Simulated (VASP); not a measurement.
# InSe: molecular dynamics, part 2 of 2

Aim: follow InSe in time and read averages from the run. The start is a cell from a database of measured crystal structures.

VASP 6.6.1; LDA; plane waves and PAW (In, Se).

So far. Step 2 (Relax the host): The run ended after 20 ionic steps, 1.814 eV below its first step, once forces and stress met EDIFFG = -0.02. Step 3 (Relax the host again, on a new basis): The start already met the threshold, so nothing moved.

The database entry behind the starting cell differs from later determinations by our own check (c about 1.7 % long), so it need not match the best structure at ambient conditions.

### 5. Molecular dynamics, ensemble nve, n steps 200

Contents of INCAR:

```
SYSTEM = InSe
PREC = Normal
ENCUT = 220
EDIFF = 1E-04
NELM = 120
ISMEAR = -1
SIGMA = 0.1034
LREAL = Auto
ALGO = VeryFast
GGA = CA
NBANDS = 96
LWAVE = .FALSE.
LCHARG = .FALSE.
NCORE = 4
LASPH = .TRUE.
IBRION = 0
NSW = 200
POTIM = 2
TEBEG = 1200
TEEND = 1200
ISYM = 0
ISIF = 2
NELMIN = 4
MAXMIX = 40
NBLOCK = 1
RANDOM_SEED = 751037 0 0
NWRITE = 1
MDALGO = 1
ANDERSEN_PROB = 0
```

Contents of POSCAR:

```
InSe
   1.00000000000000
     7.9715302994000004    0.0000000000000000    0.0000000000000000
    -3.9857651498000002    6.9035477464000001    0.0000000000000000
     0.0000000000000000    0.0000000000000000   16.4271995765000014
  In              Se
    16    16
Direct
     0.3249556690359041    0.1643646470947197    0.8552297424613807
     0.3430705971766203    0.6603899602577217    0.8537787960185064
     0.8192054572020405    0.2129166415936490    0.8425822238830529
     0.8982201921399906    0.7251009127378130    0.8354843096334154
     0.1169791334516243    0.3208920772022806    0.3345795794658211
     0.1520333434193297    0.7948581928779591    0.3392014901612838
     0.6532513427816533    0.3058488724710995    0.3070399669113027
     0.5897484135270912    0.8158026427460312    0.3667974942147399
     0.3718614876988628    0.1529147276374852    0.6934987100052932
     0.3261742454862057    0.6730418064333328    0.6670890244788809
     0.8761412541470781    0.2550967895150525    0.6770296172406914
     0.8868819961845440    0.7563384492122766    0.6614546072078764
     0.1383580667063575    0.2660599835828790    0.1619555195897544
     0.2394002400639996    0.8686013074520343    0.1730023676944089
     0.6985814732208063    0.3520211165942564    0.1475927124095605
     0.7028142009167810    0.8406743375614303    0.1787678532993023
     0.3191214290995898    0.1500670614628483    0.4019991049063007
     0.2977311368190245    0.6760048501354967    0.4927083205796928
     0.8054104117892554    0.1739436312573647    0.4203685708546753
     0.8046655816815796    0.6195527187370272    0.3939447248612850
     0.1042692749707504    0.2604655405671082    0.9391789991196812
     0.2639841022756814    0.8837084665750327    0.9348875163794883
     0.6798971677820801    0.4329379513982058    0.9181454975050485
     0.6899092248703501    0.8758553984845129    0.8982859598314316
     0.3755551454330656    0.1907615853120137    0.0777403957968958
     0.3452470721814425    0.6327186045204296    0.1201031742238056
     0.7640464297513081    0.1147853656339362    0.0639714157548137
     0.8960023988662814    0.7278488046940701    0.1003608151824588
     0.2338953702435164    0.3246466575565299    0.5604098338578746
     0.1925397491884334    0.9112792934423156    0.5352288883642677
     0.6999543653721381    0.4058769604513707    0.6125821413367175
     0.6445796582872637    0.8916636548207858    0.6077737335782790

 -0.10232792E-02  0.11436440E-02  0.19015102E-02
  0.41625074E-02  0.15847447E-02  0.14284659E-02
  0.38818285E-02 -0.53020264E-02  0.68388442E-03
 -0.79718588E-03  0.19133985E-02 -0.15730125E-02
 -0.94858514E-05 -0.33788562E-02  0.22361909E-03
 -0.38349237E-02 -0.43865810E-02 -0.18851506E-02
 -0.49973551E-02 -0.13091191E-02  0.12613341E-02
  0.25197604E-02 -0.52300724E-03  0.28127694E-03
  0.73350020E-03 -0.21258337E-02 -0.37948887E-02
 -0.29824943E-02  0.17346396E-02 -0.32292600E-02
 -0.12690902E-02  0.61394335E-03 -0.15765653E-04
 -0.64527071E-03  0.10922319E-02  0.98674891E-03
 -0.34702230E-02 -0.11424057E-02  0.41095021E-02
  0.22948447E-02  0.19858175E-02 -0.33624835E-02
 -0.51907480E-03 -0.63674255E-02  0.22075947E-02
  0.42404018E-02 -0.63272098E-03 -0.28402925E-03
  0.52194822E-02  0.25429724E-02  0.15986052E-02
  0.24792697E-02 -0.32184835E-02  0.99603828E-02
 -0.60848609E-02 -0.67610980E-03 -0.67247563E-02
  0.60775438E-02 -0.11482069E-02 -0.94645298E-03
 -0.50695648E-02  0.48612721E-02  0.27480707E-02
  0.32574520E-03 -0.40694804E-02  0.11432051E-02
 -0.12013748E-02 -0.41112321E-04  0.28697922E-02
  0.28033721E-02  0.27304966E-02 -0.42464960E-02
  0.52462752E-02  0.29263160E-02 -0.31227076E-02
 -0.24455785E-02  0.89667809E-03 -0.33170129E-02
 -0.43676121E-02 -0.58752973E-02 -0.22912514E-02
  0.37502081E-02  0.58312434E-02  0.54872082E-02
 -0.12879538E-02  0.18508285E-02 -0.25573439E-02
 -0.76252675E-02  0.26448093E-02 -0.41609663E-02
  0.31449490E-02 -0.93494716E-04 -0.48448762E-03
 -0.52496068E-02  0.50206046E-03  0.88433374E-02

           1
   2.00000000000000
  0.10000000E+01  0.00000000E+00  0.00000000E+00  0.00000000E+00
  0.32486460E+00  0.16469597E+00  0.85546125E+00
  0.34434450E+00  0.66084907E+00  0.85395271E+00
  0.81941137E+00  0.21138061E+00  0.84266549E+00
  0.89829735E+00  0.72565524E+00  0.83529280E+00
  0.11648732E+00  0.31991320E+00  0.33460680E+00
  0.15043578E+00  0.79358737E+00  0.33897197E+00
  0.65180791E+00  0.30546961E+00  0.30719353E+00
  0.59030484E+00  0.81565112E+00  0.36683174E+00
  0.37173758E+00  0.15229886E+00  0.69303668E+00
  0.32567723E+00  0.67354434E+00  0.66669586E+00
  0.87591178E+00  0.25527465E+00  0.67702770E+00
  0.88687832E+00  0.75665488E+00  0.66157474E+00
  0.13732193E+00  0.26572902E+00  0.16245585E+00
  0.24026365E+00  0.86917661E+00  0.17259299E+00
  0.69752890E+00  0.35017643E+00  0.14786149E+00
  0.70378644E+00  0.84049103E+00  0.17873327E+00
  0.32079932E+00  0.15080378E+00  0.40219373E+00
  0.29788696E+00  0.67507244E+00  0.49392099E+00
  0.80378583E+00  0.17374776E+00  0.41954984E+00
  0.80602407E+00  0.61922008E+00  0.39382949E+00
  0.10370153E+00  0.26187388E+00  0.93951357E+00
  0.26347635E+00  0.88252951E+00  0.93502670E+00
  0.67958980E+00  0.43292604E+00  0.91849489E+00
  0.69100809E+00  0.87664644E+00  0.89776895E+00
  0.37729528E+00  0.19160936E+00  0.77360208E-01
  0.34476338E+00  0.63297838E+00  0.11969933E+00
  0.76209957E+00  0.11308326E+00  0.63692458E-01
  0.89778797E+00  0.72953815E+00  0.10102888E+00
  0.23384033E+00  0.32518285E+00  0.56009848E+00
  0.19100973E+00  0.91204551E+00  0.53472229E+00
  0.70072987E+00  0.40584987E+00  0.61252316E+00
  0.64333529E+00  0.89180910E+00  0.60885040E+00
  0.00000000E+00  0.00000000E+00  0.00000000E+00
  0.00000000E+00  0.00000000E+00  0.00000000E+00
  0.00000000E+00  0.00000000E+00  0.00000000E+00
  0.00000000E+00  0.00000000E+00  0.00000000E+00
  0.00000000E+00  0.00000000E+00  0.00000000E+00
  0.00000000E+00  0.00000000E+00  0.00000000E+00
  0.00000000E+00  0.00000000E+00  0.00000000E+00
  0.00000000E+00  0.00000000E+00  0.00000000E+00
  0.00000000E+00  0.00000000E+00  0.00000000E+00
  0.00000000E+00  0.00000000E+00  0.00000000E+00
  0.00000000E+00  0.00000000E+00  0.00000000E+00
  0.00000000E+00  0.00000000E+00  0.00000000E+00
  0.00000000E+00  0.00000000E+00  0.00000000E+00
  0.00000000E+00  0.00000000E+00  0.00000000E+00
  0.00000000E+00  0.00000000E+00  0.00000000E+00
  0.00000000E+00  0.00000000E+00  0.00000000E+00
  0.00000000E+00  0.00000000E+00  0.00000000E+00
  0.00000000E+00  0.00000000E+00  0.00000000E+00
  0.00000000E+00  0.00000000E+00  0.00000000E+00
  0.00000000E+00  0.00000000E+00  0.00000000E+00
  0.00000000E+00  0.00000000E+00  0.00000000E+00
  0.00000000E+00  0.00000000E+00  0.00000000E+00
  0.00000000E+00  0.00000000E+00  0.00000000E+00
  0.00000000E+00  0.00000000E+00  0.00000000E+00
  0.00000000E+00  0.00000000E+00  0.00000000E+00
  0.00000000E+00  0.00000000E+00  0.00000000E+00
  0.00000000E+00  0.00000000E+00  0.00000000E+00
  0.00000000E+00  0.00000000E+00  0.00000000E+00
  0.00000000E+00  0.00000000E+00  0.00000000E+00
  0.00000000E+00  0.00000000E+00  0.00000000E+00
  0.00000000E+00  0.00000000E+00  0.00000000E+00
  0.00000000E+00  0.00000000E+00  0.00000000E+00
  0.00000000E+00  0.00000000E+00  0.00000000E+00
  0.00000000E+00  0.00000000E+00  0.00000000E+00
  0.00000000E+00  0.00000000E+00  0.00000000E+00
  0.00000000E+00  0.00000000E+00  0.00000000E+00
  0.00000000E+00  0.00000000E+00  0.00000000E+00
  0.00000000E+00  0.00000000E+00  0.00000000E+00
  0.00000000E+00  0.00000000E+00  0.00000000E+00
  0.00000000E+00  0.00000000E+00  0.00000000E+00
  0.00000000E+00  0.00000000E+00  0.00000000E+00
  0.00000000E+00  0.00000000E+00  0.00000000E+00
  0.00000000E+00  0.00000000E+00  0.00000000E+00
  0.00000000E+00  0.00000000E+00  0.00000000E+00
  0.00000000E+00  0.00000000E+00  0.00000000E+00
  0.00000000E+00  0.00000000E+00  0.00000000E+00
  0.00000000E+00  0.00000000E+00  0.00000000E+00
  0.00000000E+00  0.00000000E+00  0.00000000E+00
  0.00000000E+00  0.00000000E+00  0.00000000E+00
  0.00000000E+00  0.00000000E+00  0.00000000E+00
  0.00000000E+00  0.00000000E+00  0.00000000E+00
  0.00000000E+00  0.00000000E+00  0.00000000E+00
  0.00000000E+00  0.00000000E+00  0.00000000E+00
  0.00000000E+00  0.00000000E+00  0.00000000E+00
  0.00000000E+00  0.00000000E+00  0.00000000E+00
  0.00000000E+00  0.00000000E+00  0.00000000E+00
  0.00000000E+00  0.00000000E+00  0.00000000E+00
  0.00000000E+00  0.00000000E+00  0.00000000E+00
  0.00000000E+00  0.00000000E+00  0.00000000E+00
  0.00000000E+00  0.00000000E+00  0.00000000E+00
  0.00000000E+00  0.00000000E+00  0.00000000E+00
  0.00000000E+00  0.00000000E+00  0.00000000E+00
  0.00000000E+00  0.00000000E+00  0.00000000E+00
  0.00000000E+00  0.00000000E+00  0.00000000E+00
```

Contents of KPOINTS:

```
Automatic mesh
0
Gamma
1 1 1
0 0 0
```

Potentials, in the order of the species: In and Se (LDA family, release 64).

The run is started by

```bash
$ mpirun -np 4 vasp_gam
```

The job ended after 14 min (4 MPI ranks of Intel Xeon Platinum 8259CL at 2.50GHz (Skylake/Cascade Lake), shared host; peak memory 0.54 GiB; 56 min of CPU time).

The trajectory, sampled:

```
time (fs)  T (K)  potential (meV/atom)  conserved (meV/atom)
      2.0   1290                   0.0                  0.00
     28.0   1214                   9.6                 -0.03
     56.0   1316                  -3.3                 -0.04
     82.0   1270                   2.5                 -0.02
    108.0   1336                  -5.7                 -0.04
    134.0   1293                  -0.5                 -0.09
    162.0   1003                  35.9                 -0.04
    188.0   1403                 -14.2                 -0.10
    214.0   1475                 -23.2                 -0.10
    240.0   1397                 -13.4                 -0.09
    268.0   1307                  -2.3                 -0.11
    294.0   1019                  33.9                 -0.08
    320.0   1129                  20.1                 -0.11
    346.0   1319                  -3.8                 -0.15
    374.0   1162                  15.9                 -0.12
    400.0   1255                   4.2                 -0.17
```

Mean square displacement at the end: In 0.83 Å², Se 1.1 Å².

Positions (Å) and forces (eV/Å) at 400.0 fs:

```xyz
32
Lattice="7.972 0.000 0.000 -3.986 6.904 0.000 0.000 0.000 16.427" Properties=species:S:1:pos:R:3:forces:R:3 pbc="T T T"
In    2.372    0.824   13.437   -0.262   -0.104    0.480
In    0.606    5.322   14.718   -1.383   -1.296   -0.093
In    6.142    1.682   13.833    1.790   -0.358   -0.408
In    3.991    4.386   13.792    0.285    0.202   -0.247
In   -0.708    2.677    6.133    0.290   -0.271    0.115
In   -1.818    5.985    4.833    0.386    0.299   -0.548
In    4.146    2.069    5.090    0.221   -0.300    0.202
In    1.996    5.392    5.212    0.378    0.091   -0.190
In    1.745    1.775   10.993   -1.754   -0.314   -0.141
In   -1.419    4.937   12.037    0.388   -0.279    0.350
In    5.717    0.863   11.287   -0.300    0.227   -0.709
In    3.522    5.055   10.994    0.704   -0.009   -0.118
In    0.124    2.281    2.989   -0.252    0.295    0.599
In   -0.776    6.184    2.203    0.424   -0.405   -0.063
In    4.225    2.929    2.498    0.755   -1.086    1.263
In    2.717    5.286    2.170   -0.632    0.469    0.790
Se    1.862    1.333    6.156   -0.547    0.084   -0.013
Se   -1.648    4.141    9.581   -0.182    1.134   -1.136
Se    5.407    0.236    7.106    0.019    0.277   -0.812
Se    4.704    4.460    6.212   -0.284   -0.016    0.827
Se    0.605    2.625   14.557   -0.890    0.244   -0.154
Se   -1.457    6.224   15.910   -0.120    0.121   -0.762
Se    4.016    1.975   15.110   -0.789    0.439    0.779
Se    2.774    6.216   15.314    1.438    0.773    0.352
Se    2.266    1.654    1.570   -0.851   -0.341   -0.313
Se    0.741    4.170    0.949   -0.723    0.177   -0.126
Se    5.606    0.665    1.747   -0.284    0.209   -0.351
Se    4.896    4.743    0.822    0.957    0.705   -0.052
Se   -0.541    1.911    9.513    0.483    0.623    0.132
Se   -3.063    6.768    9.367    0.274   -2.124    0.070
Se    3.861    2.566   10.061    1.509    0.461   -0.335
Se    1.320    5.535    9.828   -1.046    0.071    0.610
```

Numbers from this step:

```
electronic cycles                          : 818
mean temperature over the second half      : 1259 K
mean potential energy over the second half : -3.710 eV/atom
drift of conserved energy                  : -0.3411 meV/atom/ps
```

Second half of the stage. The pair distribution g(r) by r; read off at these points:

```csv
r (Å),In-In,In-Se,Se-Se
0.04,0,0,0
0.21,0,0,0
0.39,0,0,0
0.56,0,0,0
0.64,0,0,0
0.81,0,0,0
0.99,0,0,0
1.16,0,0,0
1.33,0,0,0
1.50,0,0,0
1.67,0,0,0
1.84,0,0,0
1.93,0,0,0
2.10,0,0,0
2.27,0,0,0.224
2.44,0,1.44,0.614
2.61,0.734,4.25,0.536
2.79,1.91,3.01,0.795
2.96,0.617,1.27,0.86
3.04,0.396,0.802,1
3.13,1.12,0.68,1.22
3.21,0.784,0.327,1.59
3.30,1.01,0.319,1.45
3.39,0.673,0.252,1.45
3.56,0.975,0.366,1.51
3.73,1.39,0.437,1.71
3.90,1.71,0.767,1.47
4.07,1.99,0.861,1.40
4.16,2.08,0.781,1.23
4.24,2.11,0.841,1.25
4.33,2.07,0.69,1.61
4.50,1.13,1.06,1.03
4.59,1.76,1.14,1.1
4.67,1.20,0.963,0.804
4.84,0.872,1.03,0.576
5.01,0.851,1.27,0.767
5.19,0.531,1.24,0.473
5.36,0.638,1.37,0.652
5.44,0.514,1.35,0.788
5.61,0.52,1.44,0.801
5.79,0.559,1.23,0.714
5.96,0.63,1.15,0.815
```

Beyond half the shortest lattice vector, 4.0 Å, g(r) counts periodic images.

From every step, with the plain mean of all displacements taken off; figures from the saved frames alone differ a little. Table of mean square displacement by time:

| time (fs) | In (Å²) | Se (Å²) |
| --- | --- | --- |
| 20 | 0.0074 | 0.019 |
| 40 | 0.028 | 0.0692 |
| 60 | 0.063 | 0.134 |
| 80 | 0.115 | 0.195 |
| 100 | 0.175 | 0.244 |
| 120 | 0.233 | 0.296 |
| 140 | 0.285 | 0.359 |
| 160 | 0.330 | 0.409 |
| 180 | 0.368 | 0.422 |
| 200 | 0.404 | 0.419 |
| 220 | 0.440 | 0.427 |
| 240 | 0.473 | 0.447 |
| 260 | 0.506 | 0.482 |
| 280 | 0.543 | 0.533 |
| 300 | 0.585 | 0.597 |
| 320 | 0.627 | 0.673 |
| 340 | 0.670 | 0.769 |
| 360 | 0.716 | 0.885 |
| 380 | 0.771 | 0.996 |

### 6. Outcome

```
stage 1 (langevin, 1200 to 1200 K) : mean temperature over the second half 1000 K
stage 2 (nve, from 1290 K)         : mean temperature over the second half 1259 K
```

**Reading.** Over the second half of the last stage the temperature averages 1259 K (no thermostat; its first frame stands at 1290 K). The stage lasts 398 fs, and over its second half the mean square displacements average 0.59 Å² for In and 0.65 Å² for Se. In the last stage the displacement of Se keeps growing, which in so short a run need not be diffusion: turning groups and slow vibrations look alike. The run is short and the cell small, so averages carry sampling noise and a crystal can overheat past its melting point. Pair distances beyond half the cell's width count periodic images.

[Lines on the potential files, build, host, timing and source positions are cut from VASP's logs without a mark.]

[Logs are printed without paths, hosts, clocks, repeated set-up lines and the standing remarks that a program may print on its own settings, such as how far it seeks lower states.]

[Hosts, paths, dates, database ids (printed as entryN), source tags and the programs' standing remarks are cut or masked in the printed files.]

[Runs that stopped without an error message from VASP are left out.]
